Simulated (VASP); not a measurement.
# CdAu (P4mm) in VASP: a series of runs

Runs on CdAu. Level: r2SCAN. Tasks: single point.

Everything below comes from runs of VASP 6.6.1. Logs are shortened: lines on timing, memory, paths and dates and some standing lists are left out, and cuts for length are marked.

### Step 1. The crystal as given

Symmetry: P4mm, No. 99, tetragonal system. The conventional cell has a = 3.320 Å, b = 3.320 Å, c = 3.320 Å, α = 90.00°, β = 90.00°, γ = 90.00°. Around Cd (site symmetry 4mm) lie 8 Au at 2.82 to 2.93 Å. Au (site symmetry 4mm) is surrounded by 8 Cd at 2.82 to 2.93 Å.

### Step 2. Single point, r2SCAN

File POSCAR:

```
CdAu
1.0
    3.3200000000      0.0000000000      0.0000000000
    0.0000000000      3.3200000000      0.0000000000
    0.0000000000      0.0000000000      3.3200000000
Cd Au
1 1
Direct
    0.5000000000      0.5300000000      0.5000000000
    0.0000000000      0.0000000000      0.0000000000
```

File INCAR.step1:

```
PREC = Accurate
ENCUT = 520
ISMEAR = -1
SIGMA = 0.1
LREAL = F
LASPH = T
NELM = 60
NBANDS = 18
GGA = PE
ALGO = Normal
EDIFF = 1E-4
LWAVE = T
LCHARG = F
```

File INCAR.step2:

```
PREC = Accurate
ENCUT = 520
EDIFF = 1E-7
ISMEAR = -1
SIGMA = 0.1
LREAL = F
LASPH = T
NELM = 60
ALGO = Normal
ISIF = 2
LWAVE = F
LCHARG = F
METAGGA = R2SCAN
LMIXTAU = T
NBANDS = 18
ISTART = 1
```

File KPOINTS:

```
Automatic mesh
0
Gamma
  5 5 5
```

Potentials or basis: VASP PAW PBE potentials, release 64 (Cd, Au).

The run is started by

```sh
$ cat potpaw_PBE.64/Cd/POTCAR potpaw_PBE.64/Au/POTCAR > POTCAR
$ cp INCAR.step1 INCAR
$ mpirun -np 1 vasp_std > vasp.out
$ cp INCAR.step2 INCAR
$ mpirun -np 1 vasp_std > vasp.out
```

OUTCAR:

```text
PREC = Accurate
   ENCUT = 520
   EDIFF = 1E-7
   ISMEAR = -1
   LREAL = F
   LASPH = T
   NELM = 60
   ISIF = 2
   METAGGA = R2SCAN
   ISTART = 1

 ion  position               nearest neighbor table
   1  0.500  0.530  0.500-   2 2.82   2 2.82   2 2.82   2 2.82   2 2.93   2 2.93   2 2.93   2 2.93

   2  0.000  0.000  0.000-   1 2.82   1 2.82   1 2.82   1 2.82   1 2.93   1 2.93   1 2.93   1 2.93

  LATTYP: Found a simple cubic cell.
 ALAT       =     3.3200000000

  Lattice vectors:

 A1 = (   3.3200000000,   0.0000000000,   0.0000000000)
 A2 = (   0.0000000000,   3.3200000000,   0.0000000000)
 A3 = (   0.0000000000,   0.0000000000,   3.3200000000)

Analysis of symmetry for initial positions (statically):
=====================================================================
 Subroutine PRICEL returns:
 Original cell was already a primitive cell.

 Routine SETGRP: Setting up the symmetry group for a
 simple cubic supercell.

 Subroutine GETGRP returns: Found  8 space group operations
 (whereof  8 operations were pure point group operations)
 out of a pool of 48 trial point group operations.

The static configuration has the point symmetry C_4v.

Analysis of symmetry for dynamics (positions and initial velocities):
=====================================================================
 Subroutine PRICEL returns:
 Original cell was already a primitive cell.

 Routine SETGRP: Setting up the symmetry group for a
 simple cubic supercell.

 Subroutine GETGRP returns: Found  8 space group operations
 (whereof  8 operations were pure point group operations)
 out of a pool of 48 trial point group operations.

The dynamic configuration has the point symmetry C_4v.

 Subroutine INISYM returns: Found  8 space group operations
 (whereof  8 operations are pure point group operations),
 and found     1 'primitive' translations

----------------------------------------------------------------------------------------

                                     Primitive cell

  volume of cell :      36.5944

  direct lattice vectors                    reciprocal lattice vectors
     3.320000000  0.000000000  0.000000000     0.301204819  0.000000000  0.000000000
     0.000000000  3.320000000  0.000000000     0.000000000  0.301204819  0.000000000
     0.000000000  0.000000000  3.320000000     0.000000000  0.000000000  0.301204819

  length of vectors
     3.320000000  3.320000000  3.320000000     0.301204819  0.301204819  0.301204819

  position of ions in fractional coordinates (direct lattice)
     0.500000000  0.530000000  0.500000000
     0.000000000  0.000000000  0.000000000

  ion indices of the primitive-cell ions
   primitive index   ion index
                 1           1
                 2           2

----------------------------------------------------------------------------------------

 KPOINTS: Automatic mesh

Automatic generation of k-mesh.
 Grid dimensions read from file:
 generate k-points for:    5    5    5

 Generating k-lattice:

  Cartesian coordinates                     Fractional coordinates (reciprocal lattice)
     0.060240964  0.000000000  0.000000000     0.200000000  0.000000000  0.000000000
     0.000000000  0.060240964  0.000000000     0.000000000  0.200000000  0.000000000
     0.000000000  0.000000000  0.060240964     0.000000000  0.000000000  0.200000000

  Length of vectors
     0.060240964  0.060240964  0.060240964

  Shift w.r.t. Gamma in fractional coordinates (k-lattice)
     0.000000000  0.000000000  0.000000000

 Subroutine IBZKPT returns following result:
 ===========================================

 Found     18 irreducible k-points:

 Following reciprocal coordinates:
            Coordinates               Weight
  0.000000  0.000000  0.000000      1.000000
  0.200000  0.000000  0.000000      4.000000
  0.000000  0.200000  0.000000      2.000000
  0.400000  0.000000  0.000000      4.000000
  0.000000  0.400000  0.000000      2.000000
  0.200000  0.200000  0.000000      8.000000
[... 10 lines left out ...]
  0.400000  0.200000  0.400000      8.000000
  0.400000  0.400000  0.400000      8.000000
   k-points           NKPTS =     18   k-points in BZ     NKDIM =     18   number of bands    NBANDS=     18
   number of dos      NEDOS =    301   number of ions     NIONS =      2
   total plane-waves  NPLWV =  21952
   dimension x,y,z NGX =    28 NGY =   28 NGZ =   28
   dimension x,y,z NGXF=    56 NGYF=   56 NGZF=   56
   ions per type =               1   1
   NGX,Y,Z   is equivalent  to a cutoff of  14.02, 14.02, 14.02 a.u.
   NGXF,Y,Z  is equivalent  to a cutoff of  28.04, 28.04, 28.04 a.u.
 SYSTEM =  unknown system
   PREC   = accura    normal or accurate (medium, high low for compatibility)
   ISTART =      1    job   : 0-new  1-cont  2-samecut
   ICHARG =      0    charge: 1-file 2-atom 10-const
   ISPIN  =      1    spin polarized calculation?
   LNONCOLLINEAR =      F non collinear calculations
   LSORBIT =      F    spin-orbit coupling
   LASPH  =      T    aspherical Exc in radial PAW
   ENCUT  =  520.0 eV  38.22 Ry    6.18 a.u.   6.17  6.17  6.17*2*pi/ulx,y,z
   NELM   =     60;   NELMIN=  2; NELMDL=  0     # of ELM steps
   EDIFF  = 0.1E-06   stopping-criterion for ELM
   LREAL  =      F    real-space projection
   EDIFFG = 0.1E-05   stopping-criterion for IOM
   NSW    =      0    number of steps for IOM
   IBRION =     -1    ionic relax: 0-MD 1-quasi-New 2-CG
   NFREE  =      0    steps in history (QN), initial steepest desc. (CG)
   ISIF   =      2    stress and relaxation
   ISYM   =      2    0-nonsym 1-usesym 2-fastsym
   POTIM  = 0.5000    time-step for ionic-motion
   TEBEG  =    0.0;   TEEND  =   0.0 temperature during run
   PSTRESS=    0.0 pullay stress
   NELECT =      23.0000    total number of electrons
   NUPDOWN=      -1.0000    fix difference up-down
   EMIN   =  10.00;   EMAX   =-10.00  energy-range for DOS
   EFERMI =   0.00;   METHOD = LEGACY
   ISMEAR =    -1;   SIGMA  =   0.10  broadening in eV -4-tet -1-fermi 0-gaus
   EFERMI_NEDOS =   21; number of points for ismear=-14 and -15
   IALGO  =     38    algorithm
   IMIX   =      4    mixing-type and parameters
     AMIX     =   0.40;   BMIX     =  1.00
     AMIX_MAG =   1.60;   BMIX_MAG =  1.00
  volume/ion in A,a.u.               =      18.30       123.48
  Fermi-wavevector in a.u.,A,eV,Ry     =   1.402316  2.649994 26.755740  1.966491
  Thomas-Fermi vector in A             =   2.525090
   LORBIT       =      0    0 simple, 1 ext, 2 COOP (PROOUT), +10 PAW based schemes
   METAGGA = R2SCAN    functional components
   LHFCALC =     F    Hartree Fock is set to
   AEXX    =    0.0000 exact exchange contribution
   IVDW    =     0    specifies the selected vdW correction
   LEPSILON=     F    determine dielectric tensor
   LRPA    =     F    only Hartree local field effects (RPA)
 non-spin polarized calculation
  energy-cutoff  :      520.00
  volume of cell :       36.59
 maximum number of plane-waves:      1021
 NGX is ok and might be reduce to    28
   NGX = 13   NGY = 13   NGZ = 13

 number of electron      23.0000002 magnetization

 Free energy of the ion-electron system (eV)
  ---------------------------------------------------
  ext. energy  EPLUGINS =         0.00000000
  ---------------------------------------------------
  free energy    TOTEN  =       -71.09473868 eV

  energy without entropy =      -71.08356456  energy(sigma->0) =      -71.08915162

 E-fermi :   6.1016     XC(G=0): -12.9721

 val. band max:        6.0631808143   @ k =   0.4000   0.4000   0.4000
 cond. band min:       6.9576536366   @ k =   0.4000   0.2000   0.4000
 fundamental gap:      0.8944728223
 Fermi energy:         6.1016349421

 k-point     1 :       0.0000    0.0000    0.0000
  band No.  band energies     occupation
      1      -3.7445      2.00000
      2      -3.6756      2.00000
      3      -3.6642      2.00000
      4      -2.9149      2.00000
      5      -2.9032      2.00000
      6      -2.9032      2.00000
[... 10 lines left out ...]
     17      18.6993      0.00000
     18      23.4564      0.00000

 k-point     2 :       0.2000    0.0000    0.0000
  band No.  band energies     occupation
      1      -3.5756      2.00000
      2      -3.4785      2.00000
      3      -3.0636      2.00000
      4      -2.9547      2.00000
      5      -2.9359      2.00000
      6      -2.8544      2.00000
[... 10 lines left out ...]
     17      21.6798      0.00000
     18      22.5541      0.00000

 k-point     3 :       0.0000    0.2000    0.0000
  band No.  band energies     occupation
      1      -3.5805      2.00000
      2      -3.4790      2.00000
      3      -3.0518      2.00000
      4      -2.9435      2.00000
      5      -2.9435      2.00000
      6      -2.8630      2.00000
[... 10 lines left out ...]
     17      21.6311      0.00000
     18      22.5697      0.00000

 k-point     4 :       0.4000    0.0000    0.0000
  band No.  band energies     occupation
      1      -3.4133      2.00000
      2      -3.1534      2.00000
      3      -3.0167      2.00000
      4      -3.0157      2.00000
      5      -2.7731      2.00000
      6      -1.3245      2.00000
[... 249 lines left out ...]
      4      -3.1020      2.00000
      5      -2.6060      2.00000
      6       0.0820      2.00000
[... 10 lines left out ...]
     17      16.9285      0.00000
     18      19.0127      0.00000

 k-point    17 :       0.4000    0.2000    0.4000
  band No.  band energies     occupation
      1      -3.6240      2.00000
      2      -3.2760      2.00000
      3      -3.2541      2.00000
      4      -3.0940      2.00000
      5      -2.6055      2.00000
      6       0.0603      2.00000
[... 10 lines left out ...]
     17      16.9501      0.00000
     18      19.0371      0.00000

 k-point    18 :       0.4000    0.4000    0.4000
  band No.  band energies     occupation
      1      -3.4725      2.00000
      2      -3.3590      2.00000
      3      -3.3540      2.00000
      4      -2.6060      2.00000
      5      -2.6058      2.00000
      6       0.1712      2.00000
[... 10 lines left out ...]
     17      13.5282      0.00000
     18      15.7507      0.00000

------------------------ aborting loop because EDIFF is reached ----------------------------------------

  FORCE on cell =-STRESS in cart. coord.  units (eV):
  Direction    XX          YY          ZZ          XY          YZ          ZX
  --------------------------------------------------------------------------------------
  -------------------------------------------------------------------------------------
  Total        1.1316240      1.0410596      1.1316240      0.0000000      0.0000000     -0.0000000
  in kB       49.5448475     45.5797488     49.5448475      0.0000000      0.0000000     -0.0000000
  external PRESSURE =      48.2231479 kB  Pullay stress =       0.0000000 kB

 VOLUME and BASIS-vectors are now :
 -----------------------------------------------------------------------------
  energy-cutoff  :      520.00
  volume of cell :       36.59
      direct lattice vectors                 reciprocal lattice vectors
     3.320000000  0.000000000  0.000000000     0.301204819  0.000000000  0.000000000
     0.000000000  3.320000000  0.000000000     0.000000000  0.301204819  0.000000000
     0.000000000  0.000000000  3.320000000     0.000000000  0.000000000  0.301204819

 POSITION                                       TOTAL-FORCE (eV/Angst)
 -----------------------------------------------------------------------------------
      1.66000      1.75960      1.66000         0.000000     -0.430534      0.000000
      0.00000      0.00000      0.00000         0.000000      0.430534     -0.000000
 -----------------------------------------------------------------------------------
    total drift:                                0.000000     -0.000093     -0.000001

  FREE ENERGIE OF THE ION-ELECTRON SYSTEM (eV)
  ---------------------------------------------------
  free  energy   TOTEN  =       -71.0947386816 eV

  energy  without entropy=      -71.0835645626  energy(sigma->0) =      -71.08915162
```

It took 76 s on 1 thread of Intel Xeon Platinum 8259CL at 2.50GHz (Skylake/Cascade Lake), shared host; peak memory 0.17 GiB.

What came out:

* Free energy: -71.0947 eV
* Pressure: 4.8 GPa
* Largest force: 0.431 eV/Å
* Band gap on the k mesh: none (metal or under the smearing width)

Forces on the atoms (eV/Å):
```
Cd   0.000 -0.431  0.000
Au   0.000  0.431  0.000
```

Levels at points of the mesh, in eV from the Fermi level:
```
           k point  band 9  band 10  band 11  band 12  band 13  band 14
(0.00, 0.00, 0.00)   -3.72    -3.72    -3.71     5.35     5.35     5.40
```

Caveat: the k mesh is coarse (spacing up to 0.38 Å⁻¹), so the values aren't converged; the PAW data sets were made with another functional, which shifts forces and pressure a little.

### Step 3. Single point, r2SCAN

Edit POSCAR of step 2 so:

```diff
@@ -8,3 +8,3 @@
 Direct
-    0.5000000000      0.5300000000      0.5000000000
+    0.5000000000      0.5450000000      0.5000000000
     0.0000000000      0.0000000000      0.0000000000
```

File INCAR.step1:

```
PREC     = Accurate       # precision mode
ENCUT    = 520            # plane-wave cutoff, eV
ISMEAR   = -1             # smearing method
SIGMA    = 0.1            # smearing width, eV
LREAL    = F              # projectors in reciprocal space
LASPH    = T              # aspherical terms in the spheres
NELM     = 100            # most SCF steps
NBANDS   = 18             # bands
GGA      = PE             # functional
ALGO     = Normal         # electronic algorithm
EDIFF    = 1E-4           # SCF threshold, eV
LWAVE    = T              # write WAVECAR
LCHARG   = F              # write CHGCAR
```

File INCAR.step2:

```
PREC     = Accurate       # precision mode
ENCUT    = 520            # plane-wave cutoff, eV
EDIFF    = 1E-6           # SCF threshold, eV
ISMEAR   = -1             # smearing method
SIGMA    = 0.1            # smearing width, eV
LREAL    = F              # projectors in reciprocal space
LASPH    = T              # aspherical terms in the spheres
NELM     = 100            # most SCF steps
ALGO     = Normal         # electronic algorithm
ISIF     = 2              # what is computed and relaxed
LWAVE    = F              # write WAVECAR
LCHARG   = F              # write CHGCAR
METAGGA  = R2SCAN         # meta-GGA
LMIXTAU  = T            
NBANDS   = 18             # bands
ISTART   = 1
```

KPOINTS is that of step 2.

Potentials or basis: VASP PAW PBE potentials, release 64 (Cd, Au).

The run is started by

```sh
$ cat potpaw_PBE.64/Cd/POTCAR potpaw_PBE.64/Au/POTCAR > POTCAR
$ cp INCAR.step1 INCAR
$ mpirun -np 1 vasp_std > vasp.out
$ cp INCAR.step2 INCAR
$ mpirun -np 1 vasp_std > vasp.out
```

It took 61 s on 1 thread of Intel Xeon Platinum 8259CL at 2.50GHz (Skylake/Cascade Lake), shared host; peak memory 0.17 GiB.

Results (log left out):

```yaml
Free_energy: -71.0680 eV
Pressure: 5.4 GPa
Largest_force: 0.646 eV/Å
Band_gap_on_the_k_mesh: none (metal or under the smearing width)
```

Forces on the atoms (eV/Å):
```
Cd   0.000 -0.646  0.000
Au   0.000  0.646  0.000
```

Stress tensor (GPa, compression positive):
```
5.73 0.00 0.00
0.00 4.82 0.00
0.00 0.00 5.73
```

Levels at points of the mesh, in eV from the Fermi level:
```csv
k point,band 9,band 10,band 11,band 12,band 13,band 14
"(0.00, 0.00, 0.00)",-3.73,-3.73,-3.70,5.36,5.36,5.47
```

Caveat: the k mesh is coarse (spacing up to 0.38 Å⁻¹), so the values aren't converged; the PAW data sets were made with another functional, which shifts forces and pressure a little. The run has no spin-orbit coupling, so splittings on Au are missing.

### Step 4. Single point, r2SCAN

Edit POSCAR of step 3 so:

```diff
@@ -8,3 +8,3 @@
 Direct
-    0.5000000000      0.5450000000      0.5000000000
+    0.5000000000      0.5600000000      0.5000000000
     0.0000000000      0.0000000000      0.0000000000
```

File INCAR.step1:

```
SYSTEM = CdAu
  PREC = Accurate
  ENCUT = 520
  ISMEAR = -1
  SIGMA = 0.1
  LREAL = .False.
  LASPH = .True.
  NELM = 100
  NBANDS = 18
  GGA = PE
  ALGO = Normal
  EDIFF = 1E-4
  LWAVE = .True.
  LCHARG = .False.
```

File INCAR.step2:

```
SYSTEM = CdAu
  PREC = Accurate
  ENCUT = 520
  EDIFF = 1E-6
  ISMEAR = -1
  SIGMA = 0.1
  LREAL = .False.
  LASPH = .True.
  NELM = 100
  ALGO = Normal
  ISIF = 2
  LWAVE = .False.
  LCHARG = .False.
  METAGGA = R2SCAN
  LMIXTAU = .True.
  NBANDS = 18
  ISTART = 1
```

File KPOINTS:

```
Automatic mesh
0
Gamma
  5 5 5
  0 0 0
```

The run is started by

```sh
$ cat potpaw_PBE.64/Cd/POTCAR potpaw_PBE.64/Au/POTCAR > POTCAR
$ cp INCAR.step1 INCAR
$ mpirun -np 1 vasp_std > vasp.out
$ cp INCAR.step2 INCAR
$ mpirun -np 1 vasp_std > vasp.out
```

It took 59 s on 1 thread of Intel Xeon Platinum 8259CL at 2.50GHz (Skylake/Cascade Lake), shared host; peak memory 0.17 GiB.

The run converged. Its results:

- Free energy: -71.0305 eV
- Pressure: 6.3 GPa
- Largest force: 0.860 eV/Å
- Band gap on the k mesh: none (metal or under the smearing width)

Forces in eV/Å, atoms in the order of the input:
```
Cd   0.000 -0.860  0.000
Au   0.000  0.860  0.000
```

Stress tensor (GPa, compression positive):
```
6.81 0.00 0.00
0.00 5.18 0.00
0.00 0.00 6.81
```

Levels at points of the mesh, in eV from the Fermi level:
```csv
k point,band 9,band 10,band 11,band 12,band 13,band 14
"(0.00, 0.00, 0.00)",-3.74,-3.74,-3.69,5.38,5.38,5.57
```

Caveat: the k mesh is coarse (spacing up to 0.38 Å⁻¹), so the values aren't converged; the PAW data sets were made with another functional, which shifts forces and pressure a little.
